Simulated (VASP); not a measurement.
Write the native input for VASP 6.6.1 that does the following.

| Quantity | Value |
| --- | --- |
| Task | single point |
| Functional | PBEsol |
| Potentials or basis | VASP PAW PBE potentials, release 64 (In_d, Bi_d) |
| Cutoff | 520 eV |
| k mesh | 6 × 6 × 6 |
| Occupations | fermi-dirac, width 0.1 eV |
| Spin | no spin polarisation |
| Dipole correction | no |
| Further INCAR settings | ALGO = Fast; EDIFF = 1e-07; NBANDS = 36 |

The structure of InBi lies in POSCAR:

```
InBi
1.0
    4.9753748719      0.0000000000      0.0000000000
    0.0000000000      4.9753748719      0.0000000000
    0.0000000000      0.0000000000      4.8556785234
In Bi
2 2
Direct
    0.0000000000      0.0000000000      0.0000000000
    0.5000000000      0.5000000000      0.0000000000
    0.0000000000      0.5000000000      0.3918000000
    0.5000000000      0.0000000000      0.6082000000
```

One way to write it, as run:

INCAR

```
SYSTEM = InBi
PREC = Accurate
ENCUT = 520
EDIFF = 1E-7
ISMEAR = -1
SIGMA = 0.1
LREAL = .False.
LASPH = .True.
NELM = 100
ALGO = Fast
ISIF = 2
LWAVE = .False.
LCHARG = .False.
GGA = PS
NBANDS = 36
```

KPOINTS

```
regular mesh
0
Gamma
  6 6 6
  0 0 0
```

Potentials or basis: VASP PAW PBE potentials, release 64 (In_d, Bi_d).

Run with:

```bash
$ cat potpaw_PBE.64/In_d/POTCAR potpaw_PBE.64/Bi_d/POTCAR > POTCAR
$ mpirun -np 1 vasp_std > vasp.out
```

It gave:

```json
{"Pressure": "-1.3 GPa", "Largest force": "0.014 eV/Å", "Band gap on the k mesh": "none (metal or under the smearing width)"}
```

Caveat: the PAW data sets were made with another functional, which shifts forces and pressure a little; spin-orbit coupling is left out, which moves the levels of the heavy elements.

It took 2.1 min on 1 thread of Intel(R) Xeon(R) 6975P-C (Granite Rapids), on a shared host, peak memory 0.32 GiB.
